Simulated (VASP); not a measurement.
# CrPbO3: structure and properties in VASP

How well does r2SCAN reproduce what experiment finds for CrPbO3? The cell is relaxed first, and properties follow on it. The steps: magnetic order: ferromagnetic, magnetic order: antiferromagnetic, q = (0, 0, 1/2), magnetic order: antiferromagnetic, q = (1/2, 1/2, 1/2), magnetic order: antiferromagnetic, q = (1/2, 1/2, 0), the orders side by side, full relaxation (r2SCAN), second relaxation, single point with fields (r2SCAN), bands along the symmetry lines (r2SCAN), total and projected DOS (r2SCAN) and electric field gradients (r2SCAN). Left out of this account: 1 further run (core levels: core levels are not valid at this level). The start is a computed cell from the Materials Project.

Calculated with VASP 6.6.1; r2SCAN, spin-polarised from a ferromagnetic start (one magnetic atom a cell); plane waves and PAW (Cr_pv, Pb_d, O), in the first sound run; inputs show where later runs differ.

**What experiment says.**

“Unraveling structural, electronic, and magnetic ambiguities in Pb1-deltaCrO3 with an insulating charge-transfer band structure” (2024, arxiv:2410.11649) reports for PbCrO3, cubic perovskite, by XRD Rietveld refinement (high-pressure synthesised, recovered to ambient): lattice constant a (a of stoichiometric PbCrO3) 4.0112 ± 0.0002 Å at 300 K; moment of Cr (ordered Cr moment from earlier neutron diffraction) 2.2 μB [literature value quoted from earlier neutron diffraction; measurement temperature not …].

**1. Set-up**

The structure is cubic, space group Pm-3m (No. 221). Conventional cell: a = 3.917 Å, b = 3.917 Å, c = 3.917 Å, α = 90.00°, β = 90.00°, γ = 90.00°. Nearest to Cr lie 6 O at 1.96 Å. Pb has 12 O at 2.77 Å nearest. Nearest to O lie 2 Cr at 1.96 Å and 4 Pb at 2.77 Å. Farther neighbours and most contacts between anions are not listed.

As a file:

```cif
data_structure
_symmetry_space_group_name_H-M 'Pm-3m'
_symmetry_Int_Tables_number 221
_cell_length_a 3.9171
_cell_length_b 3.9171
_cell_length_c 3.9171
_cell_angle_alpha 90.000
_cell_angle_beta 90.000
_cell_angle_gamma 90.000
_cell_volume 60.10
loop_
_atom_site_label
_atom_site_type_symbol
_atom_site_symmetry_multiplicity
_atom_site_Wyckoff_symbol
_atom_site_fract_x
_atom_site_fract_y
_atom_site_fract_z
_atom_site_occupancy
Cr1 Cr 1 a 0.00000 0.00000 0.00000 1
Pb1 Pb 1 b 0.50000 0.50000 0.50000 1
O1 O 3 d 0.00000 0.00000 0.50000 1
```

**2. Magnetic order: ferromagnetic**

The properties of a magnet depend on its order, so a few collinear patterns are compared first on the cell as listed, beginning with all moments parallel. r2SCAN adds the kinetic-energy density, costs more than a GGA and is run with LASPH.

INCAR

```
SYSTEM = CrPbO3
PREC = Accurate
ENCUT = 520
EDIFF = 1E-06
NELM = 100
ISMEAR = 0
SIGMA = 0.05
LREAL = .FALSE.
ALGO = Normal
METAGGA = R2SCAN
LASPH = .TRUE.
NBANDS = 32
ISPIN = 2
MAGMOM = 3 0 0 0 0
LMAXMIX = 4
LORBIT = 11
LWAVE = .FALSE.
LCHARG = .FALSE.
KPAR = 8
ISIF = 2
```

POSCAR

```
CrPbO3
1.0
    3.9170570000      0.0000000000      0.0000000000
    0.0000000000      3.9170570000      0.0000000000
    0.0000000000      0.0000000000      3.9170570000
Cr Pb O
1 1 3
Direct
    0.0000000000      0.0000000000      0.0000000000
    0.5000000000      0.5000000000      0.5000000000
    0.0000000000      0.0000000000      0.5000000000
    0.0000000000      0.5000000000      0.0000000000
    0.5000000000      0.0000000000      0.0000000000
```

KPOINTS

```
Automatic mesh
0
Gamma
6 6 6
0 0 0
```

PAW data sets: Cr_pv, Pb_d and O (PBE family, release 64).

On the command line:

```bash
$ mpirun -np 8 vasp_std
```

The program printed:

```text
[banner, memory and clock lines left out]
running    8 mpi-ranks, on    1 nodes
 distrk:  each k-point on    1 cores,    8 groups
 distr:  one band on    1 cores,    1 groups

 POSCAR found type information on POSCAR CrPbO
 POSCAR found :  3 types and       5 ions
|                                                                             |
|           W    W    AA    RRRRR   N    N  II  N    N   GGGG   !!!           |
|           W    W   A  A   R    R  NN   N  II  NN   N  G    G  !!!           |
|           W    W  A    A  R    R  N N  N  II  N N  N  G       !!!           |
|           W WW W  AAAAAA  RRRRR   N  N N  II  N  N N  G  GGG   !            |
|           WW  WW  A    A  R   R   N   NN  II  N   NN  G    G                |
|           W    W  A    A  R    R  N    N  II  N    N   GGGG   !!!           |
|                                                                             |
|     For optimal performance we recommend to set                             |
|       NCORE = 2 up to number-of-cores-per-socket                            |
|     NCORE specifies how many cores store one orbital (NPAR=cpu/NCORE).      |
|     This setting can greatly improve the performance of VASP for DFT.       |
|     The default, NCORE=1 might be grossly inefficient on modern             |
|     multi-core architectures or massively parallel machines. Do your        |
|     Unfortunately you need to use the default for GW and RPA                |
|     calculations (for HF NCORE is supported but not extensively tested      |
|     yet).                                                                   |
|                                                                             |

|                                                                             |
|               ----> ADVICE to this user running VASP <----                  |
|                                                                             |
|     You enforced a specific xc type in the INCAR file but a different       |
|     [... a line on the potential file left out ...]
|     I HOPE YOU KNOW WHAT YOU ARE DOING!                                     |
|                                                                             |

 LDA part: xc-table for (None), standard interpolation
 POSCAR, INCAR and KPOINTS ok, starting setup
 FFT: planning ... GRIDC
 FFT: planning ... GRID_SOFT
 FFT: planning ... GRID
 WAVECAR not read
 entering main loop
       N       E                     dE             d eps       ncg     rms          rms(c)
DAV:   1     0.476790166214E+03    0.47679E+03   -0.22897E+04  2568   0.166E+03
DAV:   2    -0.627113816050E+02   -0.53950E+03   -0.49668E+03  2816   0.481E+02
DAV:   3    -0.118544191974E+03   -0.55833E+02   -0.54282E+02  3072   0.169E+02
DAV:   4    -0.120467588656E+03   -0.19234E+01   -0.19153E+01  3056   0.325E+01
DAV:   5    -0.120533541870E+03   -0.65953E-01   -0.65933E-01  3384   0.640E+00    0.296E+01
DAV:   6    -0.105326922363E+03    0.15207E+02   -0.79968E+01  3056   0.731E+01    0.742E+02
DAV:   7    -0.106389375681E+03   -0.10625E+01   -0.51832E+00  2832   0.149E+01    0.729E+02
DAV:   8    -0.106203791311E+03    0.18558E+00   -0.81454E-02  3416   0.225E+00    0.731E+02
DAV:   9    -0.998420877256E+02    0.63617E+01   -0.81682E+01  2888   0.598E+01    0.951E+01
DAV:  10    -0.991220674049E+02    0.72002E+00   -0.34251E+00  2912   0.128E+01    0.136E+02
DAV:  11    -0.983841228020E+02    0.73794E+00   -0.16747E+00  2848   0.101E+01    0.180E+02
DAV:  12    -0.980635056512E+02    0.32062E+00   -0.11182E+00  2984   0.720E+00    0.200E+02
DAV:  13    -0.967950926763E+02    0.12684E+01   -0.88694E-01  2920   0.720E+00    0.193E+02
DAV:  14    -0.968096546975E+02   -0.14562E-01   -0.24221E-01  3152   0.322E+00    0.139E+02
DAV:  15    -0.972395212561E+02   -0.42987E+00   -0.18918E-01  3136   0.392E+00    0.112E+02
DAV:  16    -0.974698492694E+02   -0.23033E+00   -0.43432E-02  2952   0.181E+00    0.997E+01
DAV:  17    -0.977886018900E+02   -0.31875E+00   -0.20717E-01  3128   0.370E+00    0.743E+01
DAV:  18    -0.979173133836E+02   -0.12871E+00   -0.18974E-01  3104   0.322E+00    0.531E+01
DAV:  19    -0.979507876276E+02   -0.33474E-01   -0.52710E-02  3440   0.153E+00    0.476E+01
DAV:  20    -0.979519125336E+02   -0.11249E-02   -0.53584E-03  3024   0.450E-01    0.438E+01
DAV:  21    -0.979273458332E+02    0.24567E-01   -0.91773E-03  3296   0.714E-01    0.267E+01
DAV:  22    -0.979147357623E+02    0.12610E-01   -0.44498E-03  2992   0.452E-01    0.121E+01
DAV:  23    -0.979120242593E+02    0.27115E-02   -0.52258E-03  2880   0.547E-01    0.212E+00
DAV:  24    -0.979121161279E+02   -0.91869E-04   -0.51038E-04  2840   0.168E-01    0.154E+00
DAV:  25    -0.979120530745E+02    0.63053E-04   -0.54263E-05  3280   0.554E-02    0.484E-01
DAV:  26    -0.979120258078E+02    0.27267E-04   -0.32291E-05  3056   0.498E-02    0.174E-01
DAV:  27    -0.979120303276E+02   -0.45197E-05   -0.58377E-06  2808   0.217E-02    0.212E-01
DAV:  28    -0.979120411742E+02   -0.10847E-04   -0.90831E-07  2048   0.795E-03    0.594E-02
DAV:  29    -0.979120450091E+02   -0.38350E-05   -0.26399E-07  1520   0.454E-03    0.168E-02
DAV:  30    -0.979120443427E+02    0.66647E-06   -0.60551E-08  1528   0.247E-03
   1 F= -.97912044E+02 E0= -.97909820E+02  d E =-.444875E-02  mag=     2.0000
```

The job ended after 1.8 min (8 MPI ranks of Intel Xeon Platinum 8259CL at 2.50GHz (Skylake/Cascade Lake), shared host; peak memory 2 GiB; 12 min of CPU time).

The logs omit lines about the potential files and the build; timing stands in the text.

Parts of OUTCAR (step 2):

```text
ion  position               nearest neighbor table
   1  0.000  0.000  0.000-   3 1.96   4 1.96   5 1.96   3 1.96   4 1.96   5 1.96   2 3.39   2 3.39
                             2 3.39   2 3.39   2 3.39   2 3.39   2 3.39   2 3.39
   2  0.500  0.500  0.500-   3 2.77   4 2.77   5 2.77   4 2.77   5 2.77   3 2.77   5 2.77   5 2.77
                             3 2.77   4 2.77   4 2.77   3 2.77   1 3.39   1 3.39   1 3.39   1 3.39
   3  0.000  0.000  0.500-   1 1.96   1 1.96   2 2.77   2 2.77   2 2.77   2 2.77
   4  0.000  0.500  0.000-   1 1.96   1 1.96   2 2.77   2 2.77   2 2.77   2 2.77
   5  0.500  0.000  0.000-   1 1.96   1 1.96   2 2.77   2 2.77   2 2.77   2 2.77

  LATTYP: Found a simple cubic cell.
 ALAT       =     3.9170570000

 Subroutine GETGRP returns: Found 48 space group operations
 (whereof 48 operations were pure point group operations)

The static configuration has the point symmetry O_h .

 Found     20 irreducible k-points:

   k-points           NKPTS =     20   k-points in BZ     NKDIM =     20   number of bands    NBANDS=     32

   dimension x,y,z NGX =    30 NGY =   30 NGZ =   30
   dimension x,y,z NGXF=    60 NGYF=   60 NGZF=   60

   ENCUT  =  520.0 eV  38.22 Ry    6.18 a.u.   7.28  7.28  7.28*2*pi/ulx,y,z

   NELECT =      44.0000    total number of electrons

 k-points in reciprocal lattice and weights: Automatic mesh
   0.00000000  0.00000000  0.00000000       0.005
   0.16666667  0.00000000  0.00000000       0.028
   0.33333333  0.00000000  0.00000000       0.028
   0.50000000  0.00000000  0.00000000       0.014
   0.16666667  0.16666667  0.00000000       0.056
   0.33333333  0.16666667  0.00000000       0.111
   0.50000000  0.16666667  0.00000000       0.056
   0.33333333  0.33333333  0.00000000       0.056
   0.50000000  0.33333333  0.00000000       0.056
[...]
0.50000000  0.50000000  0.33333333       0.028
   0.50000000  0.50000000  0.50000000       0.005

 average (electrostatic) potential at core
       1 -75.7743       2 -96.2009       3 -71.8499       4 -71.8499       5 -71.8499

 E-fermi :   6.2304

 spin component 1
 k-point     1 :       0.0000    0.0000    0.0000
  band No.  band energies     occupation
    ...
     20       4.3296      1.00000
     21       4.3298      1.00000
     22       4.7320      1.00000
     23       4.7320      1.00000
     24       4.7320      1.00000
     25       6.6314      0.00000
     26       7.1793      0.00000
     27       7.1797      0.00000
     28      14.2060      0.00000
     29      14.2060      0.00000
    ...

 k-point     2 :       0.1667    0.0000    0.0000
  band No.  band energies     occupation
    ...
     20       4.3804      1.00000
     21       4.6332      1.00000
     22       4.6332      1.00000
     23       5.3130      1.00000
     24       5.3131      1.00000
     25       6.6342      0.00000
     26       7.1795      0.00000
     27       8.0577      0.00000
     28      12.6118      0.00000
     29      13.8628      0.00000
    ...

 k-point     3 :       0.3333    0.0000    0.0000
  band No.  band energies     occupation
    ...
     20       4.7475      1.00000
     21       4.7476      1.00000
     22       5.1534      1.00000
     23       5.9849      1.00000
     24       5.9850      1.00000
     25       6.6348      0.00000
     26       7.1797      0.00000
     27       9.0647      0.00000
     28      10.5142      0.00000
     29      13.2339      0.00000
    ...

 k-point     4 :       0.5000    0.0000    0.0000
  band No.  band energies     occupation
    ...
     18       4.1103      1.00000
     19       4.3290      1.00000
     20       4.8078      1.00000
     21       4.8078      1.00000
     22       5.9599      1.00000
     23       6.2426      0.36582
     24       6.2427      0.36421
     25       6.6349      0.00000
     26       7.1797      0.00000
     27       9.0208      0.00000
    ...

 k-point     5 :       0.1667    0.1667    0.0000
  band No.  band energies     occupation
    ...
     20       4.5027      1.00000
     21       4.7211      1.00000
     22       5.3355      1.00000
     23       5.3495      1.00000
     24       5.6190      1.00000
     25       6.6396      0.00000
     26       7.6166      0.00000
     27       8.5053      0.00000
     28      12.1718      0.00000
     29      12.9861      0.00000
    ...

 k-point     6 :       0.3333    0.1667    0.0000
  band No.  band energies     occupation
    ...
     19       3.8449      1.00000
     20       4.4926      1.00000
     21       5.1155      1.00000
     22       5.4089      1.00000
     23       6.0148      1.00000
     24       6.2870      0.05472
     25       6.6409      0.00000
     26       7.7145      0.00000
     27       9.4774      0.00000
     28      10.7043      0.00000
    ...

  Total       -3.2651807     -3.2651807     -3.2651807      0.0000000     -0.0000000     -0.0000000
  in kB      -87.0438564    -87.0438564    -87.0438564      0.0000000     -0.0000000     -0.0000000
  external PRESSURE =     -87.0438564 kB  Pullay stress =       0.0000000 kB

  energy-cutoff  :      520.00
  volume of cell :       60.10
      direct lattice vectors                 reciprocal lattice vectors
     3.917057000  0.000000000  0.000000000     0.255293706  0.000000000  0.000000000
     0.000000000  3.917057000  0.000000000     0.000000000  0.255293706  0.000000000
     0.000000000  0.000000000  3.917057000     0.000000000  0.000000000  0.255293706

 POSITION                                       TOTAL-FORCE (eV/Angst)
 -----------------------------------------------------------------------------------
      0.00000      0.00000      0.00000         0.000000      0.000000      0.000000
      1.95853      1.95853      1.95853         0.000000      0.000000      0.000000
      0.00000      0.00000      1.95853         0.000000      0.000000      0.000000
      0.00000      1.95853      0.00000         0.000000      0.000000      0.000000
      1.95853      0.00000      0.00000         0.000000      0.000000      0.000000
 -----------------------------------------------------------------------------------
    total drift:                                0.000000     -0.000000      0.000000

  FREE ENERGIE OF THE ION-ELECTRON SYSTEM (eV)
  ---------------------------------------------------
  free  energy   TOTEN  =       -97.9120443427 eV

  energy  without entropy=      -97.9075955969  energy(sigma->0) =      -97.90981997

 total charge
# of ion       s       p       d       tot
------------------------------------------
    1        0.503   6.376   3.904  10.782
    2        1.506   0.333   9.860  11.698
    3        1.574   3.439   0.000   5.013
    4        1.574   3.439   0.000   5.013
    5        1.574   3.439   0.000   5.013
--------------------------------------------------
tot          6.730  17.025  13.763  37.518

 magnetization (x)
# of ion       s       p       d       tot
------------------------------------------
    1        0.057   0.016   2.175   2.248
    2       -0.043   0.015  -0.001  -0.030
    3       -0.002  -0.078   0.000  -0.080
    4       -0.002  -0.078   0.000  -0.080
    5       -0.002  -0.078   0.000  -0.080
--------------------------------------------------
tot          0.009  -0.204   2.174   1.979

[... 6 further parts left out ...]
```

The k-mesh is coarse for a metal. The PAW data sets were made with PBE, which is usual practice but a small mismatch for other functionals. At this level the cell is under a tension of 8.7 GPa, so at these settings it is away from equilibrium. Oxides and halides of Cr are often magnetic insulators, and a metal at this level, without U or exact exchange, may be an artefact.

Numbers from this step:

```
electronic steps                                  : 30
electrons                                         : 44
bands                                             : 32
irreducible k points                              : 20
symmetry operations                               : 48
free energy (TOTEN)                               : -97.9120 eV
energy at zero smearing                           : -97.9098 eV
Fermi energy                                      : 6.230 eV
pressure                                          : -8.704 GPa
moment of the cell, from the last line of the log : 2 μB
metallic                                          : yes
```

Spin moment in the PAW sphere by atom:

| atom | spin moment in the PAW sphere (μB) |
| --- | --- |
| Cr1 | 2.25 |
| Pb2 | -0.03 |
| O3 | -0.08 |
| O4 | -0.08 |
| O5 | -0.08 |

The run ends ferromagnetic with a largest moment of 2.25 μB, and the mesh shows no gap.

(Part 1 of 7 ends here.)

[Lines on the potential files, build, host, timing and source positions are cut from VASP's logs without a mark.]

[Logs are printed without paths, hosts, clocks, repeated set-up lines and the standing remarks that a program may print on its own settings, such as how far it seeks lower states.]

[Hosts, paths, dates, database ids (printed as entryN), source tags and the programs' standing remarks are cut or masked in the printed files.]

[A measured line is paired with the nearest computed mode of its activity, which favours agreement.]

[In band tables of VASP the shares of atoms and orbitals are scaled to a sum of 1 inside the atoms' spheres.]
